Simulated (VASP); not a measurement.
# CdAg (Pm-3m) in VASP: single point with r2SCAN

Aim: the single point of CdAg with r2SCAN.

Everything below comes from runs of VASP 6.6.1. Logs are shortened: lines on timing, memory, paths and dates and some standing lists are left out, and cuts for length are marked.

## Step 1: The cell of the first run

It takes space group Pm-3m (No. 221, cubic). The conventional cell has a = 3.219 Å, b = 3.219 Å, c = 3.219 Å, α = 90.00°, β = 90.00°, γ = 90.00°. Cd (site symmetry m-3m) is surrounded by 8 Ag at 2.79 Å. Around Ag (site symmetry m-3m) lie 8 Cd at 2.79 Å.

## Step 2: Single point, r2SCAN (functional r2SCAN, strained and moved within the space group)

POSCAR reads:

```
CdAg
1.0
    3.2188779000      0.0000000000      0.0000000000
    0.0000000000      3.2188779000      0.0000000000
    0.0000000000      0.0000000000      3.2188779000
Cd Ag
1 1
Direct
    0.5000000000      0.5000000000      0.5000000000
    0.0000000000      0.0000000000      0.0000000000
```

INCAR.step1 reads:

```
  PREC = Accurate
  ENCUT = 520
  ISMEAR = 0
  SIGMA = 0.1
  LREAL = False
  LASPH = True
  NELM = 100
  NBANDS = 18
  GGA = PE
  ALGO = Normal
  EDIFF = 1E-4
  LWAVE = True
  LCHARG = False
```

INCAR.step2 reads:

```
  PREC = Accurate
  ENCUT = 520
  EDIFF = 1E-7
  ISMEAR = 0
  SIGMA = 0.1
  LREAL = False
  LASPH = True
  NELM = 100
  ALGO = Normal
  ISIF = 2
  LWAVE = False
  LCHARG = True
  METAGGA = R2SCAN
  LMIXTAU = True
  LELF = True
  LVHAR = True
  NBANDS = 18
  ISTART = 1
```

KPOINTS reads:

```
Automatic mesh
0
Gamma
  12 12 12
```

Potentials or basis: VASP PAW PBE potentials, release 64 (Cd, Ag).

Launch:

```console
$ cat potpaw_PBE.64/Cd/POTCAR potpaw_PBE.64/Ag/POTCAR > POTCAR
$ cp INCAR.step1 INCAR
$ mpirun -np 1 vasp_std > vasp.out
$ cp INCAR.step2 INCAR
$ mpirun -np 1 vasp_std > vasp.out
```

OUTCAR:

```text
PREC = Accurate
   ENCUT = 520
   EDIFF = 1E-7
   ISMEAR = 0
   LREAL = False
   LASPH = True
   NELM = 100
   ISIF = 2
   METAGGA = R2SCAN
   ISTART = 1

 ion  position               nearest neighbor table
   1  0.500  0.500  0.500-   2 2.79   2 2.79   2 2.79   2 2.79   2 2.79   2 2.79   2 2.79   2 2.79

   2  0.000  0.000  0.000-   1 2.79   1 2.79   1 2.79   1 2.79   1 2.79   1 2.79   1 2.79   1 2.79

  LATTYP: Found a simple cubic cell.
 ALAT       =     3.2188779000

  Lattice vectors:

 A1 = (   3.2188779000,   0.0000000000,   0.0000000000)
 A2 = (   0.0000000000,   3.2188779000,   0.0000000000)
 A3 = (   0.0000000000,   0.0000000000,   3.2188779000)

Analysis of symmetry for initial positions (statically):
=====================================================================
 Subroutine PRICEL returns:
 Original cell was already a primitive cell.

 Routine SETGRP: Setting up the symmetry group for a
 simple cubic supercell.

 Subroutine GETGRP returns: Found 48 space group operations
 (whereof 48 operations were pure point group operations)
 out of a pool of 48 trial point group operations.

The static configuration has the point symmetry O_h .

Analysis of symmetry for dynamics (positions and initial velocities):
=====================================================================
 Subroutine PRICEL returns:
 Original cell was already a primitive cell.

 Routine SETGRP: Setting up the symmetry group for a
 simple cubic supercell.

 Subroutine GETGRP returns: Found 48 space group operations
 (whereof 48 operations were pure point group operations)
 out of a pool of 48 trial point group operations.

The dynamic configuration has the point symmetry O_h .

 Subroutine INISYM returns: Found 48 space group operations
 (whereof 48 operations are pure point group operations),
 and found     1 'primitive' translations

----------------------------------------------------------------------------------------

                                     Primitive cell

  volume of cell :      33.3514

  direct lattice vectors                    reciprocal lattice vectors
     3.218877900  0.000000000  0.000000000     0.310667267  0.000000000  0.000000000
     0.000000000  3.218877900  0.000000000     0.000000000  0.310667267  0.000000000
     0.000000000  0.000000000  3.218877900     0.000000000  0.000000000  0.310667267

  length of vectors
     3.218877900  3.218877900  3.218877900     0.310667267  0.310667267  0.310667267

  position of ions in fractional coordinates (direct lattice)
     0.500000000  0.500000000  0.500000000
     0.000000000  0.000000000  0.000000000

  ion indices of the primitive-cell ions
   primitive index   ion index
                 1           1
                 2           2

----------------------------------------------------------------------------------------

 KPOINTS: Automatic mesh

Automatic generation of k-mesh.
 Grid dimensions read from file:
 generate k-points for:   12   12   12

 Generating k-lattice:

  Cartesian coordinates                     Fractional coordinates (reciprocal lattice)
     0.025888939  0.000000000  0.000000000     0.083333333  0.000000000  0.000000000
     0.000000000  0.025888939  0.000000000     0.000000000  0.083333333  0.000000000
     0.000000000  0.000000000  0.025888939     0.000000000  0.000000000  0.083333333

  Length of vectors
     0.025888939  0.025888939  0.025888939

  Shift w.r.t. Gamma in fractional coordinates (k-lattice)
     0.000000000  0.000000000  0.000000000

 Subroutine IBZKPT returns following result:
 ===========================================

 Found     84 irreducible k-points:

 Following reciprocal coordinates:
            Coordinates               Weight
  0.000000  0.000000  0.000000      1.000000
  0.083333  0.000000  0.000000      6.000000
  0.166667  0.000000  0.000000      6.000000
  0.250000  0.000000  0.000000      6.000000
  0.333333  0.000000  0.000000      6.000000
  0.416667  0.000000  0.000000      6.000000
[... 16 lines left out ...]
  0.333333  0.333333  0.000000     12.000000
  0.416667  0.333333  0.000000     24.000000
 [... further k-points ...]
   k-points           NKPTS =     84   k-points in BZ     NKDIM =     84   number of bands    NBANDS=     18
   number of dos      NEDOS =    301   number of ions     NIONS =      2
   total plane-waves  NPLWV =  13824
   dimension x,y,z NGX =    24 NGY =   24 NGZ =   24
   dimension x,y,z NGXF=    48 NGYF=   48 NGZF=   48
   ions per type =               1   1
   NGX,Y,Z   is equivalent  to a cutoff of  12.40, 12.40, 12.40 a.u.
   NGXF,Y,Z  is equivalent  to a cutoff of  24.79, 24.79, 24.79 a.u.
 SYSTEM =  unknown system
   PREC   = accura    normal or accurate (medium, high low for compatibility)
   ISTART =      1    job   : 0-new  1-cont  2-samecut
   ICHARG =      0    charge: 1-file 2-atom 10-const
   ISPIN  =      1    spin polarized calculation?
   LNONCOLLINEAR =      F non collinear calculations
   LSORBIT =      F    spin-orbit coupling
   LASPH  =      T    aspherical Exc in radial PAW
   ENCUT  =  520.0 eV  38.22 Ry    6.18 a.u.   5.98  5.98  5.98*2*pi/ulx,y,z
   NELM   =    100;   NELMIN=  2; NELMDL=  0     # of ELM steps
   EDIFF  = 0.1E-06   stopping-criterion for ELM
   LREAL  =      F    real-space projection
   EDIFFG = 0.1E-05   stopping-criterion for IOM
   NSW    =      0    number of steps for IOM
   IBRION =     -1    ionic relax: 0-MD 1-quasi-New 2-CG
   NFREE  =      0    steps in history (QN), initial steepest desc. (CG)
   ISIF   =      2    stress and relaxation
   ISYM   =      2    0-nonsym 1-usesym 2-fastsym
   POTIM  = 0.5000    time-step for ionic-motion
   TEBEG  =    0.0;   TEEND  =   0.0 temperature during run
   PSTRESS=    0.0 pullay stress
   NELECT =      23.0000    total number of electrons
   NUPDOWN=      -1.0000    fix difference up-down
   EMIN   =  10.00;   EMAX   =-10.00  energy-range for DOS
   EFERMI =   0.00;   METHOD = LEGACY
   ISMEAR =     0;   SIGMA  =   0.10  broadening in eV -4-tet -1-fermi 0-gaus
   EFERMI_NEDOS =   21; number of points for ismear=-14 and -15
   IALGO  =     38    algorithm
   IMIX   =      4    mixing-type and parameters
     AMIX     =   0.40;   BMIX     =  1.00
     AMIX_MAG =   1.60;   BMIX_MAG =  1.00
  volume/ion in A,a.u.               =      16.68       112.53
  Fermi-wavevector in a.u.,A,eV,Ry     =   1.446371  2.733244 28.463226  2.091988
  Thomas-Fermi vector in A             =   2.564447
   LORBIT       =      0    0 simple, 1 ext, 2 COOP (PROOUT), +10 PAW based schemes
   METAGGA = R2SCAN    functional components
   LHFCALC =     F    Hartree Fock is set to
   AEXX    =    0.0000 exact exchange contribution
   IVDW    =     0    specifies the selected vdW correction
   LEPSILON=     F    determine dielectric tensor
   LRPA    =     F    only Hartree local field effects (RPA)
 non-spin polarized calculation
 Gauss-broadening in eV      SIGMA  =   0.10
  energy-cutoff  :      520.00
  volume of cell :       33.35
 maximum number of plane-waves:       922
 NGX is ok and might be reduce to    24
   NGX = 11   NGY = 11   NGZ = 11

 number of electron      22.9999981 magnetization

 Free energy of the ion-electron system (eV)
  ---------------------------------------------------
  ext. energy  EPLUGINS =         0.00000000
  ---------------------------------------------------
  free energy    TOTEN  =       -41.39959575 eV

  energy without entropy =      -41.39707958  energy(sigma->0) =      -41.39833766

 E-fermi :   6.9505     XC(G=0): -13.3566

 val. band max:        6.9146463852   @ k =   0.5000   0.3333   0.3333
 cond. band min:       6.9714048878   @ k =   0.5000   0.3333   0.3333
 fundamental gap:      0.0567585026
 Fermi energy:         6.9505206985

 k-point     1 :       0.0000    0.0000    0.0000
  band No.  band energies     occupation
      1      -3.4306      2.00000
      2      -3.4306      2.00000
      3      -2.9770      2.00000
      4      -2.4733      2.00000
      5      -2.4733      2.00000
      6      -2.4733      2.00000
[... 10 lines left out ...]
     17      18.8197      0.00000
     18      25.0901      0.00000

 k-point     2 :       0.0833    0.0000    0.0000
  band No.  band energies     occupation
      1      -3.4094      2.00000
      2      -3.3837      2.00000
      3      -2.8548      2.00000
      4      -2.4833      2.00000
      5      -2.4833      2.00000
      6      -2.4617      2.00000
[... 10 lines left out ...]
     17      19.7926      0.00000
     18      24.6372      0.00000

 k-point     3 :       0.1667    0.0000    0.0000
  band No.  band energies     occupation
      1      -3.3502      2.00000
      2      -3.2617      2.00000
      3      -2.5105      2.00000
      4      -2.5105      2.00000
      5      -2.4855      2.00000
      6      -2.4295      2.00000
[... 10 lines left out ...]
     17      22.1055      0.00000
     18      23.6919      0.00000

 k-point     4 :       0.2500    0.0000    0.0000
  band No.  band energies     occupation
      1      -3.2661      2.00000
      2      -3.1009      2.00000
      3      -2.5472      2.00000
      4      -2.5472      2.00000
      5      -2.3846      2.00000
      6      -1.8837      2.00000
[... 375 lines left out ...]
      4      -2.6232      2.00000
      5      -2.4085      2.00000
      6       0.4688      2.00000
[... 10 lines left out ...]
     17      19.9927      0.00000
     18      20.3479      0.00000

 k-point    23 :       0.3333    0.3333    0.0000
  band No.  band energies     occupation
      1      -3.1723      2.00000
      2      -3.0944      2.00000
      3      -2.7932      2.00000
      4      -2.6460      2.00000
      5      -2.3777      2.00000
      6       0.1682      2.00000
[... 10 lines left out ...]
     17      20.9623      0.00000
     18      22.4604      0.00000

 k-point    24 :       0.4167    0.3333    0.0000
  band No.  band energies     occupation
      1      -3.2723      2.00000
      2      -3.0959      2.00000
      3      -2.8273      2.00000
      4      -2.7317      2.00000
      5      -2.2338      2.00000
      6       0.2982      2.00000
[... 10 lines left out ...]
     17      20.4169      0.00000
     18      21.4606      0.00000

 [... further k-points ...]
[... 5 lines left out ...]
  --------------------------------------------------------------------------------------
  -------------------------------------------------------------------------------------
  Total        3.1010819      3.1010819      3.1010819     -0.0000000     -0.0000000      0.0000000
  in kB      148.9739404    148.9739404    148.9739404     -0.0000000     -0.0000000      0.0000000
  external PRESSURE =     148.9739404 kB  Pullay stress =       0.0000000 kB

 VOLUME and BASIS-vectors are now :
 -----------------------------------------------------------------------------
  energy-cutoff  :      520.00
  volume of cell :       33.35
      direct lattice vectors                 reciprocal lattice vectors
     3.218877900  0.000000000  0.000000000     0.310667267  0.000000000  0.000000000
     0.000000000  3.218877900  0.000000000     0.000000000  0.310667267  0.000000000
     0.000000000  0.000000000  3.218877900     0.000000000  0.000000000  0.310667267

 POSITION                                       TOTAL-FORCE (eV/Angst)
 -----------------------------------------------------------------------------------
      1.60944      1.60944      1.60944         0.000000      0.000000      0.000000
      0.00000      0.00000      0.00000         0.000000      0.000000      0.000000
 -----------------------------------------------------------------------------------
    total drift:                                0.000000      0.000000     -0.000000

  FREE ENERGIE OF THE ION-ELECTRON SYSTEM (eV)
  ---------------------------------------------------
  free  energy   TOTEN  =       -41.3995957455 eV

  energy  without entropy=      -41.3970795768  energy(sigma->0) =      -41.39833766
```

Run time: 39 s. Hardware: 1 thread of Intel Xeon 6975P-C (Granite Rapids), shared host; peak memory 0.18 GiB.

Results:

```
Free energy            : -41.3996 eV
Pressure               : 14.9 GPa
Band gap on the k mesh : none (metal or under the smearing width)
```

Caveat: the PAW data sets were made with another functional, which shifts forces and pressure a little.
